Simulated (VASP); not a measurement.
# MnSe (Fm-3m) in VASP: a series of runs, part 2 of 2

VASP 6.6.1.

**6. Single point, PBE, collinear spin, ferromagnetic start**

run.py

```python
from ase.calculators.vasp import Vasp
from ase.dft.bandgap import bandgap
from ase.io import read

atoms = read('MnSe.cif', primitive_cell=True, subtrans_included=False)
atoms.set_initial_magnetic_moments([0.0, 4.0])
calc = Vasp(
    directory='calc',
    xc='pbe',
    pp='PBE',
    setups='materialsproject',
    prec='Accurate',
    encut=520,
    ediff=1e-07,
    ismear=0,
    sigma=0.05,
    lreal=False,
    lasph=True,
    nelm=120,
    algo='Fast',
    isif=2,
    lwave=False,
    lcharg=False,
    ispin=2,
    lorbit=11,
    lmaxmix=4,
    kpts=[8, 8, 8],
    gamma=True,
)
atoms.calc = calc

print('energy (eV):', atoms.get_potential_energy())
print('free energy (eV):', atoms.get_potential_energy(force_consistent=True))
print('forces (eV/A):')
print(atoms.get_forces())
print('stress (eV/A^3, Voigt):', atoms.get_stress())
print('Fermi level (eV):', calc.get_fermi_level())
print('moment (muB):', atoms.get_magnetic_moment())
print('site moments (muB):', atoms.get_magnetic_moments())
gap, top, bottom = bandgap(calc)
print('band gap (eV):', gap, 'from (spin, k, band)', top, 'to', bottom)
```

MnSe.cif

```cif
data_MnSe
_cell_length_a 5.46858330
_cell_length_b 5.46858330
_cell_length_c 5.46858330
_cell_angle_alpha 90.00000000
_cell_angle_beta 90.00000000
_cell_angle_gamma 90.00000000
_space_group_name_H-M_alt 'Fm-3m'
_space_group_name_Hall '-F 4 2 3'
_space_group_IT_number 225
loop_
_space_group_symop_operation_xyz
'x,y,z'
'-x,-y,-z'
'-y,x,z'
'y,-x,-z'
'-x,-y,z'
'x,y,-z'
'y,-x,z'
'-y,x,-z'
'x,-y,-z'
'-x,y,z'
'-y,-x,-z'
'y,x,z'
'-x,y,-z'
'x,-y,z'
'y,x,-z'
'-y,-x,z'
'z,x,y'
'-z,-x,-y'
'z,-y,x'
'-z,y,-x'
'z,-x,-y'
'-z,x,y'
'z,y,-x'
'-z,-y,x'
'-z,x,-y'
'z,-x,y'
'-z,-y,-x'
'z,y,x'
'-z,-x,y'
'z,x,-y'
'-z,y,x'
'z,-y,-x'
'y,z,x'
'-y,-z,-x'
'x,z,-y'
'-x,-z,y'
'-y,z,-x'
'y,-z,x'
'-x,z,y'
'x,-z,-y'
'-y,-z,x'
'y,z,-x'
'-x,-z,-y'
'x,z,y'
'y,-z,-x'
'-y,z,x'
'x,-z,y'
'-x,z,-y'
'x,y+1/2,z+1/2'
'-x,-y+1/2,-z+1/2'
'-y,x+1/2,z+1/2'
[... 62 lines left out ...]
'-z+1/2,-x,-y+1/2'
'z+1/2,-y,x+1/2'
'-z+1/2,y,-x+1/2'
'z+1/2,-x,-y+1/2'
'-z+1/2,x,y+1/2'
'z+1/2,y,-x+1/2'
'-z+1/2,-y,x+1/2'
'-z+1/2,x,-y+1/2'
'z+1/2,-x,y+1/2'
'-z+1/2,-y,-x+1/2'
'z+1/2,y,x+1/2'
'-z+1/2,-x,y+1/2'
'z+1/2,x,-y+1/2'
'-z+1/2,y,x+1/2'
'z+1/2,-y,-x+1/2'
'y+1/2,z,x+1/2'
'-y+1/2,-z,-x+1/2'
'x+1/2,z,-y+1/2'
'-x+1/2,-z,y+1/2'
'-y+1/2,z,-x+1/2'
'y+1/2,-z,x+1/2'
'-x+1/2,z,y+1/2'
'x+1/2,-z,-y+1/2'
'-y+1/2,-z,x+1/2'
'y+1/2,z,-x+1/2'
'-x+1/2,-z,-y+1/2'
'x+1/2,z,y+1/2'
'y+1/2,-z,-x+1/2'
'-y+1/2,z,x+1/2'
'x+1/2,-z,y+1/2'
'-x+1/2,z,-y+1/2'
'x+1/2,y+1/2,z'
'-x+1/2,-y+1/2,-z'
'-y+1/2,x+1/2,z'
'y+1/2,-x+1/2,-z'
'-x+1/2,-y+1/2,z'
'x+1/2,y+1/2,-z'
'y+1/2,-x+1/2,z'
'-y+1/2,x+1/2,-z'
'x+1/2,-y+1/2,-z'
'-x+1/2,y+1/2,z'
'-y+1/2,-x+1/2,-z'
'y+1/2,x+1/2,z'
'-x+1/2,y+1/2,-z'
'x+1/2,-y+1/2,z'
'y+1/2,x+1/2,-z'
'-y+1/2,-x+1/2,z'
'z+1/2,x+1/2,y'
'-z+1/2,-x+1/2,-y'
'z+1/2,-y+1/2,x'
'-z+1/2,y+1/2,-x'
'z+1/2,-x+1/2,-y'
'-z+1/2,x+1/2,y'
'z+1/2,y+1/2,-x'
'-z+1/2,-y+1/2,x'
'-z+1/2,x+1/2,-y'
'z+1/2,-x+1/2,y'
'-z+1/2,-y+1/2,-x'
'z+1/2,y+1/2,x'
'-z+1/2,-x+1/2,y'
'z+1/2,x+1/2,-y'
'-z+1/2,y+1/2,x'
'z+1/2,-y+1/2,-x'
'y+1/2,z+1/2,x'
'-y+1/2,-z+1/2,-x'
'x+1/2,z+1/2,-y'
'-x+1/2,-z+1/2,y'
'-y+1/2,z+1/2,-x'
'y+1/2,-z+1/2,x'
'-x+1/2,z+1/2,y'
'x+1/2,-z+1/2,-y'
'-y+1/2,-z+1/2,x'
'y+1/2,z+1/2,-x'
'-x+1/2,-z+1/2,-y'
'x+1/2,z+1/2,y'
'y+1/2,-z+1/2,-x'
'-y+1/2,z+1/2,x'
'x+1/2,-z+1/2,y'
'-x+1/2,z+1/2,-y'
loop_
_atom_site_label
_atom_site_type_symbol
_atom_site_symmetry_multiplicity
_atom_site_Wyckoff_symbol
_atom_site_fract_x
_atom_site_fract_y
_atom_site_fract_z
_atom_site_occupancy
Se1 Se 4 b 0.5000000000 0.0000000000 0.0000000000 1
Mn1 Mn 4 a 0.0000000000 0.0000000000 0.0000000000 1
```

Potentials or basis: VASP PAW PBE potentials, release 64 (Se, Mn_pv).

On the command line:

```sh
python run.py
```

The program printed:

```text
energy (eV): -13.16607581
free energy (eV): -13.16663302
forces (eV/A):
[[-0. -0. -0.]
 [ 0.  0.  0.]]
stress (eV/A^3, Voigt): [ 0.01600552  0.01600552  0.01600552  0.         -0.          0.        ]
Fermi level (eV): 5.61082572
moment (muB): 4.695183
site moments (muB): [0.089 4.255]
band gap (eV): 0.0 from (spin, k, band) (None, None, None) to (None, None, None)
```

OUTCAR:

```text
ENCUT = 520.000000
   EDIFF = 1.00e-07
   GGA = PE
   PREC = Accurate
   ISIF = 2
   ISMEAR = 0
   ISPIN = 2
   LORBIT = 11
   NELM = 120
   LASPH = .TRUE.
   LREAL = .FALSE.

 ion  position               nearest neighbor table
   1  0.500  0.500  0.500-   2 2.73   2 2.73   2 2.73   2 2.73   2 2.73   2 2.73
   2  0.000  0.000  0.000-   1 2.73   1 2.73   1 2.73   1 2.73   1 2.73   1 2.73

  LATTYP: Found a face centered cubic cell.
 ALAT       =     5.4685833000

  Lattice vectors:

 A1 = (   0.0000000000,   2.7342916500,   2.7342916500)
 A2 = (   2.7342916500,   0.0000000000,   2.7342916500)
 A3 = (   2.7342916500,   2.7342916500,   0.0000000000)

Analysis of symmetry for initial positions (statically):
=====================================================================
 Subroutine PRICEL returns:
 Original cell was already a primitive cell.

 Routine SETGRP: Setting up the symmetry group for a
 face centered cubic supercell.

 Subroutine GETGRP returns: Found 48 space group operations
 (whereof 48 operations were pure point group operations)
 out of a pool of 48 trial point group operations.

The static configuration has the point symmetry O_h .

Analysis of symmetry for dynamics (positions and initial velocities):
=====================================================================
 Subroutine PRICEL returns:
 Original cell was already a primitive cell.

 Routine SETGRP: Setting up the symmetry group for a
 face centered cubic supercell.

 Subroutine GETGRP returns: Found 48 space group operations
 (whereof 48 operations were pure point group operations)
 out of a pool of 48 trial point group operations.

The dynamic configuration has the point symmetry O_h .

Analysis of structural, dynamic, and magnetic symmetry:
=====================================================================
 Subroutine PRICEL returns:
 Original cell was already a primitive cell.

 Routine SETGRP: Setting up the symmetry group for a
 face centered cubic supercell.

 Subroutine GETGRP returns: Found 48 space group operations
 (whereof 48 operations were pure point group operations)
 out of a pool of 48 trial point group operations.

The overall configuration has the point symmetry O_h .

 Subroutine INISYM returns: Found 48 space group operations
 (whereof 48 operations are pure point group operations),
 and found     1 'primitive' translations

----------------------------------------------------------------------------------------

                                     Primitive cell

  volume of cell :      40.8850

[... 146 lines left out ...]
 spin component 1

 k-point     1 :       0.0000    0.0000    0.0000
  band No.  band energies     occupation
      1     -45.2958      1.00000
      2     -45.2958      1.00000
      3     -45.2958      1.00000
      4      -8.8965      1.00000
      5       2.0921      1.00000
      6       2.0921      1.00000
      7       2.0921      1.00000
      8       2.1770      1.00000
      9       2.1770      1.00000
     10       4.0714      1.00000
     11       4.0714      1.00000
     12       4.0714      1.00000
     13       6.4826      0.00000
     14      13.7770      0.00000
[... 403 lines left out ...]
      4      -7.6578      1.00000
      5      -0.6107      1.00000
      6       0.7678      1.00000
      7       1.0126      1.00000
      8       2.4547      1.00000
      9       2.4761      1.00000
     10       2.7498      1.00000
     11       4.0407      1.00000
     12       4.7166      1.00000
     13       9.4545      0.00000
     14       9.7843      0.00000
     15      12.3792      0.00000

 [... further k-points ...]

 spin component 2

 k-point     1 :       0.0000    0.0000    0.0000
  band No.  band energies     occupation
      1     -40.7869      1.00000
      2     -40.7869      1.00000
      3     -40.7869      1.00000
      4      -8.6880      1.00000
      5       4.2335      1.00000
      6       4.2335      1.00000
      7       4.2335      1.00000
      8       5.8120      0.00000
      9       5.8120      0.00000
     10       5.8120      0.00000
     11       5.8380      0.00000
     12       5.8380      0.00000
     13       7.5048      0.00000
     14      14.7239      0.00000
[... 403 lines left out ...]
      4      -7.5180      1.00000
      5       0.0167      1.00000
      6       1.7651      1.00000
      7       2.4142      1.00000
      8       6.3898      0.00000
      9       6.4474      0.00000
     10       6.6876      0.00000
     11       7.2427      0.00000
     12       7.4534      0.00000
     13      10.4766      0.00000
     14      10.8684      0.00000
     15      13.2470      0.00000

 [... further k-points ...]

------------------------ aborting loop because EDIFF is reached ----------------------------------------

  FORCE on cell =-STRESS in cart. coord.  units (eV):
  Direction    XX          YY          ZZ          XY          YZ          ZX
  --------------------------------------------------------------------------------------
  -------------------------------------------------------------------------------------
  Total       -0.6543861     -0.6543861     -0.6543861      0.0000000      0.0000000      0.0000000
  in kB      -25.6436674    -25.6436674    -25.6436674      0.0000000      0.0000000      0.0000000
  external PRESSURE =     -25.6436674 kB  Pullay stress =       0.0000000 kB

 VOLUME and BASIS-vectors are now :
 -----------------------------------------------------------------------------
  energy-cutoff  :      520.00
  volume of cell :       40.89
      direct lattice vectors                 reciprocal lattice vectors
     0.000000000  2.734291650  2.734291650    -0.182862717  0.182862717  0.182862717
     2.734291650  0.000000000  2.734291650     0.182862717 -0.182862717  0.182862717
     2.734291650  2.734291650  0.000000000     0.182862717  0.182862717 -0.182862717

 POSITION                                       TOTAL-FORCE (eV/Angst)
 -----------------------------------------------------------------------------------
      2.73429      2.73429      2.73429        -0.000000     -0.000000     -0.000000
      0.00000      0.00000      0.00000         0.000000      0.000000      0.000000
 -----------------------------------------------------------------------------------
    total drift:                               -0.000000      0.000000      0.000000

  FREE ENERGIE OF THE ION-ELECTRON SYSTEM (eV)
  ---------------------------------------------------
  free  energy   TOTEN  =       -13.1666330160 eV

  energy  without entropy=      -13.1655185999  energy(sigma->0) =      -13.16607581

 total charge

# of ion       s       p       d       tot
------------------------------------------
    1        1.448   2.385   0.031   3.864
    2        0.217   6.150   4.928  11.295
--------------------------------------------------
tot          1.665   8.535   4.959  15.159

 magnetization (x)

# of ion       s       p       d       tot
------------------------------------------
    1        0.024   0.051   0.014   0.089
    2        0.056   0.041   4.159   4.255
--------------------------------------------------
tot          0.079   0.092   4.173   4.344
```

INCAR:

```text
ENCUT = 520.000000
SIGMA = 0.050000
EDIFF = 1.00e-07
ALGO = Fast
GGA = PE
PREC = Accurate
ISIF = 2
ISMEAR = 0
ISPIN = 2
LMAXMIX = 4
LORBIT = 11
NELM = 120
LASPH = .TRUE.
LCHARG = .FALSE.
LWAVE = .FALSE.
LREAL = .FALSE.
MAGMOM = 1*0.0000 1*4.0000
```

Run time: 34 s. Hardware: 1 thread of Intel Xeon 6975P-C (Granite Rapids), shared host; peak memory 0.2 GiB.

Results:

```
Free energy                                           : -13.1666 eV
Pressure                                              : -2.6 GPa
Band gap on the k mesh                                : none (metal or under the smearing width)
Net moment                                            : 4.70 μB per cell
Site moments                                          : Se +0.09; Mn +4.25 μB
Valence electrons inside the program's atomic spheres : Se 3.86; Mn 11.29
```

Caveat: a cell with one magnetic atom can't hold antiferromagnetic order, which such compounds often take; semilocal functionals often make such compounds metallic where correlation or magnetic order opens a gap, which also shifts bond lengths. With open d or f shells a metallic result of PBE can be an artefact of self-interaction; +U or a hybrid may open a gap.

**7. Summary**

```tsv
task	level	potentials or basis	cell	cutoff (eV)	smearing	ladder	gap on the mesh (eV)	pressure (GPa)	moment (μB)
single point	RPBE	VASP PAW PBE potentials, release 54 (Se, Mn_pv)	as given	520	gaussian 0.05 eV	-	none	0.4	4.75
relaxation of cell and atoms	PBEsol	VASP PAW PBE potentials, release 64 (Se, Mn_pv)	relaxed	600	fermi-dirac 0.05 eV	gaps	none	0.0	4.53
single point	PBE	VASP PAW PBE potentials, release 64 (Se, Mn_pv)	as given	520	gaussian 0.05 eV	-	none	-2.6	4.70
```

Alike in all rows: spin collinear, ferromagnetic start; k mesh 8 × 8 × 8.

Caveats: a cell with one magnetic atom can't hold antiferromagnetic order, which such compounds often take; semilocal functionals often make such compounds metallic where correlation or magnetic order opens a gap, which also shifts bond lengths; the PAW data sets were made with another functional, which shifts forces and pressure a little (some runs).

Total energies depend on the potentials used, so only differences within one code and one set of settings carry meaning.
